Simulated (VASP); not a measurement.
# A VASP study of ZrSe3 (LDA): structure first, properties next, part 6 of 7

Aim: relax ZrSe3, then compute properties on the relaxed cell. The start is a cell from a database of measured crystal structures.

VASP 6.6.1; LDA; plane waves and PAW (Zr_sv, Se).

Still holding for the runs below: The k-mesh is coarse for a metal.

So far. Step 9 (Volume scan with LDA, volume scale 0.96): The run ends at a pressure of 4.34 GPa, with forces up to 0.47 eV/Å.

**10. Volume scan with LDA, volume scale 0.98**

INCAR

```
SYSTEM = ZrSe3
PREC = Accurate
ENCUT = 400
EDIFF = 1E-06
NELM = 100
ISMEAR = 0
SIGMA = 0.05
LREAL = .FALSE.
ALGO = Normal
GGA = CA
NBANDS = 38
LASPH = .TRUE.
LORBIT = 11
LWAVE = .FALSE.
LCHARG = .FALSE.
KPAR = 4
ISIF = 2
```

POSCAR

```
ZrSe3
1.0
    5.2555174886      0.0000000000      0.0718917623
    0.0000000000      3.6150574828      0.0000000000
   -1.0698339704      0.0000000000      9.0633868436
Zr Se
2 6
Direct
    0.2797387606      0.2500000000      0.6656053252
    0.7202612394      0.7500000000      0.3343946748
    0.7608514160      0.2500000000      0.5586157873
    0.2391485840      0.7500000000      0.4413842127
    0.4574537842      0.2500000000      0.1646723995
    0.5425462158      0.7500000000      0.8353276005
    0.9187810535      0.2500000000      0.1621993837
    0.0812189465      0.7500000000      0.8378006163
```

KPOINTS

```
Automatic mesh
0
Gamma
4 5 2
0 0 0
```

Potentials, in the order of the species: Zr_sv and Se (LDA family, release 64).

On the command line:

```console
$ mpirun -np 4 vasp_std
```

The program printed:

```text
[... set-up lines as in an earlier step ...]
 entering main loop
       N       E                     dE             d eps       ncg     rms          rms(c)
DAV:   1     0.401884506234E+03    0.40188E+03   -0.24810E+04  1368   0.118E+03
DAV:   2    -0.178510440709E+02   -0.41974E+03   -0.40895E+03  1654   0.307E+02
DAV:   3    -0.521741961363E+02   -0.34323E+02   -0.33753E+02  2012   0.765E+01
DAV:   4    -0.544914093795E+02   -0.23172E+01   -0.23124E+01  2056   0.165E+01
[...]
DAV:  11    -0.522876920414E+02    0.64756E-05   -0.23826E-04  1602   0.694E-02    0.244E-02
DAV:  12    -0.522876923267E+02   -0.28522E-06   -0.16831E-05  1824   0.170E-02    0.944E-03
DAV:  13    -0.522876925279E+02   -0.20126E-06   -0.16195E-06  1042   0.774E-03
   1 F= -.52287693E+02 E0= -.52285946E+02  d E =-.349243E-02
```

It took 19 s on 4 MPI ranks of AMD EPYC 7R43, shared host; peak memory 0.74 GiB.

Parts of OUTCAR (step 10):

```text
  Total        2.6265918      2.1069524      1.9036286      0.0000000      0.0000000     -0.0029167
  in kB       24.3995191     19.5723699     17.6836093      0.0000000      0.0000000     -0.0270942
  external PRESSURE =      20.5518327 kB  Pullay stress =       0.0000000 kB

 POSITION                                       TOTAL-FORCE (eV/Angst)
 -----------------------------------------------------------------------------------
      0.75808      0.90376      6.05275         0.000942      0.000000     -0.036808
      3.42760      2.71129      3.08253        -0.000942      0.000000      0.036808
      3.40104      0.90376      5.11765        -0.002635      0.000000      0.092513
      0.78464      2.71129      4.01763         0.002635     -0.000000     -0.092513
      2.22798      0.90376      1.52538        -0.180346     -0.000000     -0.130257
      1.95770      2.71129      7.60990         0.180346      0.000000      0.130257
      4.65514      0.90376      1.53613         0.185455      0.000000     -0.132397
     -0.46946      2.71129      7.59915        -0.185455      0.000000      0.132397
 -----------------------------------------------------------------------------------
    total drift:                                0.000000     -0.000000     -0.000000

  FREE ENERGIE OF THE ION-ELECTRON SYSTEM (eV)
  ---------------------------------------------------
  free  energy   TOTEN  =       -52.2876925279 eV

  energy  without entropy=      -52.2842001025  energy(sigma->0) =      -52.28594632

[... 1 part as in an earlier step ...]

[... 2 further parts left out ...]
[key lines of the parts left out:]
E-fermi :   5.6260
```

The pressure falls from 4.34 to 2.06 GPa.

The run ends at a pressure of 2.06 GPa, with forces up to 0.23 eV/Å.

**11. Volume scan with LDA, volume scale 1**

INCAR is that of step 10.

POSCAR, as its differences from that of step 10:

```diff
@@ -2,5 +2,5 @@
 1.0
-    5.2555174886      0.0000000000      0.0718917623
-    0.0000000000      3.6150574828      0.0000000000
-   -1.0698339704      0.0000000000      9.0633868436
+    5.2910288191      0.0000000000      0.0723775322
+    0.0000000000      3.6394842878      0.0000000000
+   -1.0770627976      0.0000000000      9.1246278016
 Zr Se
```

KPOINTS is that of step 10.

On the command line:

```console
$ mpirun -np 4 vasp_std
```

The program printed:

```text
[... set-up lines as in an earlier step ...]
 entering main loop
       N       E                     dE             d eps       ncg     rms          rms(c)
[... 13 cycles as in an earlier step ...]
   1 F= -.52311858E+02 E0= -.52310110E+02  d E =-.349564E-02
```

It took 19 s on 4 MPI ranks; peak memory 0.75 GiB.

OUTCAR, selected parts (step 11):

```text
[... 6 parts as in an earlier step ...]

[... 1 further part left out ...]
[key lines of the parts left out:]
E-fermi :   5.3938
```

The pressure falls from 2.06 to 0.00 GPa.

The run ends at a pressure of 0.00 GPa, with forces up to 0.0077 eV/Å.

**12. Volume scan with LDA, volume scale 1.02**

INCAR is that of step 11.

POSCAR, as its differences from that of step 11:

```diff
@@ -2,5 +2,5 @@
 1.0
-    5.2910288191      0.0000000000      0.0723775322
-    0.0000000000      3.6394842878      0.0000000000
-   -1.0770627976      0.0000000000      9.1246278016
+    5.3260697662      0.0000000000      0.0728568676
+    0.0000000000      3.6635875352      0.0000000000
+   -1.0841958717      0.0000000000      9.1850575614
 Zr Se
```

KPOINTS is that of step 11.

On the command line:

```console
$ mpirun -np 4 vasp_std
```

The program printed:

```text
[... set-up lines as in an earlier step ...]
 entering main loop
       N       E                     dE             d eps       ncg     rms          rms(c)
DAV:   1     0.392513206045E+03    0.39251E+03   -0.24891E+04  1392   0.118E+03
DAV:   2    -0.182855106956E+02   -0.41080E+03   -0.40032E+03  1678   0.304E+02
DAV:   3    -0.525063539456E+02   -0.34221E+02   -0.33810E+02  2018   0.760E+01
DAV:   4    -0.547094808908E+02   -0.22031E+01   -0.21990E+01  2104   0.160E+01
[...]
DAV:  11    -0.522929638257E+02    0.10107E-04   -0.24299E-04  1664   0.737E-02    0.235E-02
DAV:  12    -0.522929638292E+02   -0.34779E-08   -0.20516E-05  1672   0.202E-02    0.964E-03
DAV:  13    -0.522929640521E+02   -0.22291E-06   -0.16939E-06  1088   0.712E-03
   1 F= -.52292964E+02 E0= -.52291209E+02  d E =-.351107E-02
```

Wall time 20 s (4 MPI ranks); peak memory 0.73 GiB.

Parts of OUTCAR (step 12):

```text
  Total       -2.3918007     -1.9759340     -1.8758692      0.0000000      0.0000000     -0.0014008
  in kB      -21.3471340    -17.6354698    -16.7423780      0.0000000      0.0000000     -0.0125025
  external PRESSURE =     -18.5749939 kB  Pullay stress =       0.0000000 kB

 POSITION                                       TOTAL-FORCE (eV/Angst)
 -----------------------------------------------------------------------------------
      0.76826      0.91590      6.13400         0.001671      0.000000      0.044034
      3.47361      2.74769      3.12391        -0.001671      0.000000     -0.044034
      3.44670      0.91590      5.18635         0.002613      0.000000     -0.089722
      0.79518      2.74769      4.07156        -0.002613     -0.000000      0.089722
      2.25789      0.91590      1.54585         0.171828     -0.000000      0.135628
      1.98398      2.74769      7.71206        -0.171828      0.000000     -0.135628
      4.71764      0.91590      1.55675        -0.165514      0.000000      0.135676
     -0.47576      2.74769      7.70116         0.165514     -0.000000     -0.135676
 -----------------------------------------------------------------------------------
    total drift:                                0.000000     -0.000000     -0.000000

  FREE ENERGIE OF THE ION-ELECTRON SYSTEM (eV)
  ---------------------------------------------------
  free  energy   TOTEN  =       -52.2929640521 eV

  energy  without entropy=      -52.2894529827  energy(sigma->0) =      -52.29120852

[... 1 part as in an earlier step ...]

[... 2 further parts left out ...]
[key lines of the parts left out:]
E-fermi :   5.1704
```

The pressure falls from 0.00 to -1.86 GPa.

The run ends at a pressure of -1.86 GPa, with forces up to 0.22 eV/Å.

**13. Volume scan with LDA, volume scale 1.04**

INCAR is that of step 12.

POSCAR, as its differences from that of step 12:

```diff
@@ -2,5 +2,5 @@
 1.0
-    5.3260697662      0.0000000000      0.0728568676
-    0.0000000000      3.6635875352      0.0000000000
-   -1.0841958717      0.0000000000      9.1850575614
+    5.3606556040      0.0000000000      0.0733299774
+    0.0000000000      3.6873777312      0.0000000000
+   -1.0912363019      0.0000000000      9.2447024636
 Zr Se
```

KPOINTS is that of step 12.

On the command line:

```console
$ mpirun -np 4 vasp_std
```

The program printed:

```text
[... set-up lines as in an earlier step ...]
 entering main loop
       N       E                     dE             d eps       ncg     rms          rms(c)
DAV:   1     0.399719677070E+03    0.39972E+03   -0.24642E+04  1384   0.117E+03
DAV:   2    -0.178595463145E+02   -0.41758E+03   -0.40728E+03  1646   0.305E+02
DAV:   3    -0.525483868567E+02   -0.34689E+02   -0.34329E+02  1986   0.761E+01
DAV:   4    -0.547635918027E+02   -0.22152E+01   -0.22102E+01  2096   0.162E+01
[...]
DAV:  11    -0.522353235792E+02    0.97119E-05   -0.25743E-04  1674   0.775E-02    0.244E-02
DAV:  12    -0.522353229350E+02    0.64423E-06   -0.25263E-05  1676   0.227E-02    0.105E-02
DAV:  13    -0.522353231362E+02   -0.20122E-06   -0.22398E-06  1250   0.768E-03
   1 F= -.52235323E+02 E0= -.52233554E+02  d E =-.353786E-02
```

Wall time 18 s (4 MPI ranks); peak memory 0.78 GiB; 71 s of CPU time.

Parts of OUTCAR (step 13):

```text
  Total       -4.6608624     -3.8276425     -3.5940118      0.0000000      0.0000000     -0.0011684
  in kB      -40.7988299    -33.5052446    -31.4601596      0.0000000      0.0000000     -0.0102274
  external PRESSURE =     -35.2547447 kB  Pullay stress =       0.0000000 kB

 POSITION                                       TOTAL-FORCE (eV/Angst)
 -----------------------------------------------------------------------------------
      0.77325      0.92184      6.17384         0.002010      0.000000      0.080716
      3.49617      2.76553      3.14420        -0.002010      0.000000     -0.080716
      3.46908      0.92184      5.22003         0.004597      0.000000     -0.171614
      0.80034      2.76553      4.09800        -0.004597     -0.000000      0.171614
      2.27256      0.92184      1.55589         0.329762      0.000000      0.255227
      1.99686      2.76553      7.76214        -0.329762      0.000000     -0.255227
      4.74827      0.92184      1.56686        -0.322647      0.000000      0.255651
     -0.47885      2.76553      7.75117         0.322647      0.000000     -0.255651
 -----------------------------------------------------------------------------------
    total drift:                                0.000000     -0.000000     -0.000000

  FREE ENERGIE OF THE ION-ELECTRON SYSTEM (eV)
  ---------------------------------------------------
  free  energy   TOTEN  =       -52.2353231362 eV

  energy  without entropy=      -52.2317852743  energy(sigma->0) =      -52.23355421

[... 1 part as in an earlier step ...]

[... 2 further parts left out ...]
[key lines of the parts left out:]
E-fermi :   4.9552
```

The pressure falls from -1.86 to -3.53 GPa.

The run ends at a pressure of -3.53 GPa, with forces up to 0.42 eV/Å.

**14. Volume scan with LDA, volume scale 1.06**

A prediction first. A parabola through the 6 pressures of evenly scaled cells so far, P = -0.01 -98.0 t +215 t² GPa with t = ln(V/V₁) and V₁ the volume at scale 1, gives -4.99 GPa at t = +0.0583.

INCAR is that of step 13.

POSCAR, as its differences from that of step 13:

```diff
@@ -2,5 +2,5 @@
 1.0
-    5.3606556040      0.0000000000      0.0733299774
-    0.0000000000      3.6873777312      0.0000000000
-   -1.0912363019      0.0000000000      9.2447024636
+    5.3948008278      0.0000000000      0.0737970599
+    0.0000000000      3.7108648468      0.0000000000
+   -1.0981870390      0.0000000000      9.3035875063
 Zr Se
```

KPOINTS is that of step 13.

On the command line:

```console
$ mpirun -np 4 vasp_std
```

The program printed:

```text
[... set-up lines as in an earlier step ...]
 entering main loop
       N       E                     dE             d eps       ncg     rms          rms(c)
DAV:   1     0.389779265517E+03    0.38978E+03   -0.24791E+04  1384   0.117E+03
DAV:   2    -0.192817522700E+02   -0.40906E+03   -0.39787E+03  1646   0.301E+02
DAV:   3    -0.525413857078E+02   -0.33260E+02   -0.32787E+02  1988   0.744E+01
DAV:   4    -0.547749666688E+02   -0.22336E+01   -0.22292E+01  2120   0.162E+01
[...]
DAV:  11    -0.521429938633E+02    0.83114E-05   -0.27963E-04  1688   0.811E-02    0.258E-02
DAV:  12    -0.521429929270E+02    0.93623E-06   -0.29773E-05  1700   0.245E-02    0.107E-02
DAV:  13    -0.521429931575E+02   -0.23049E-06   -0.28326E-06  1304   0.842E-03
   1 F= -.52142993E+02 E0= -.52141206E+02  d E =-.357423E-02
```

Run time: 19 s. Hardware: 4 MPI ranks; peak memory 0.77 GiB; 72 s of CPU time.

Parts of OUTCAR (step 14):

```text
  Total       -6.7813728     -5.5638955     -5.2064569      0.0000000      0.0000000     -0.0010893
  in kB      -58.2406907    -47.7845898    -44.7147874      0.0000000      0.0000000     -0.0093552
  external PRESSURE =     -50.2466893 kB  Pullay stress =       0.0000000 kB

 POSITION                                       TOTAL-FORCE (eV/Angst)
 -----------------------------------------------------------------------------------
      0.77818      0.92772      6.21316         0.002328      0.000000      0.115088
      3.51844      2.78315      3.16422        -0.002328     -0.000000     -0.115088
      3.49118      0.92772      5.25328         0.006845     -0.000000     -0.247901
      0.80544      2.78315      4.12411        -0.006845     -0.000000      0.247901
      2.28703      0.92772      1.56580         0.476708     -0.000000      0.366319
      2.00958      2.78315      7.81158        -0.476708     -0.000000     -0.366319
      4.77852      0.92772      1.57684        -0.468992     -0.000000      0.367097
     -0.48190      2.78315      7.80055         0.468992      0.000000     -0.367097
 -----------------------------------------------------------------------------------
    total drift:                                0.000000     -0.000000     -0.000000

  FREE ENERGIE OF THE ION-ELECTRON SYSTEM (eV)
  ---------------------------------------------------
  free  energy   TOTEN  =       -52.1429931575 eV

  energy  without entropy=      -52.1394189239  energy(sigma->0) =      -52.14120604

[... 1 part as in an earlier step ...]

[... 2 further parts left out ...]
[key lines of the parts left out:]
E-fermi :   4.7478
```

The pressure falls from -3.53 to -5.02 GPa. The parabola predicted -4.99 GPa, +0.04 GPa off.

**15. Comparing the runs**

Times are for 4 MPI ranks of AMD EPYC 7R43, shared host. Results by setting:

| no. | volume scale | energy above the lowest point (meV/atom) | pressure (GPa) | time | memory (GiB) |
| --- | --- | --- | --- | --- | --- |
| 1 | 0.94 | 27.61 | 6.883 | 20 s | 0.73 |
| 2 | 0.96 | 11.99 | 4.343 | 19 s | 0.73 |
| 3 | 0.98 | 3.02 | 2.055 | 19 s | 0.74 |
| 4 | 1 | 0 | -0.004463 | 19 s | 0.75 |
| 5 | 1.02 | 2.36 | -1.857 | 20 s | 0.73 |
| 6 | 1.04 | 9.57 | -3.525 | 18 s | 0.78 |
| 7 | 1.06 | 21.11 | -5.025 | 19 s | 0.77 |

**16. Fit for LDA**

This step: Birch-Murnaghan fit, LDA; plane waves and PAW (VASP 6.6.1).

This step runs nothing: it gathers the runs above.

Numbers from this step:

```yaml
pressure_derivative_of_the_bulk_modulus: 4.261
r_m_s_error_of_the_fit: 3.98e-6 eV/atom
minimum_inside_the_sampled_range: yes
bulk_modulus: 97.35 GPa
equilibrium_volume_of_the_fit: 22.02 Å³/atom
```

The energy above the fitted minimum by volume:

| volume (Å³/atom) | energy above the fitted minimum (eV/atom) |
| --- | --- |
| 20.68 | 0.0276 |
| 21.12 | 0.0120 |
| 21.56 | 0.00302 |
| 22.00 | 3.0e-8 |
| 22.44 | 0.00236 |
| 22.88 | 0.00957 |
| 23.32 | 0.0211 |

The fitted volume lies +0.09 % from the relaxed one. The atoms bear forces along the scan, since they were held; freeing them would lower the modulus.

(Continued in part 7 of 7.)

[Lines on the potential files, build, host, timing and source positions are cut from VASP's logs without a mark.]

[Logs are printed without paths, hosts, clocks, repeated set-up lines and the standing remarks that a program may print on its own settings, such as how far it seeks lower states.]

[Hosts, paths, dates, database ids (printed as entryN), source tags and the programs' standing remarks are cut or masked in the printed files.]

[A measured line is paired with the nearest computed mode of its activity, which favours agreement.]

[In band tables of VASP the shares of atoms and orbitals are scaled to a sum of 1 inside the atoms' spheres.]
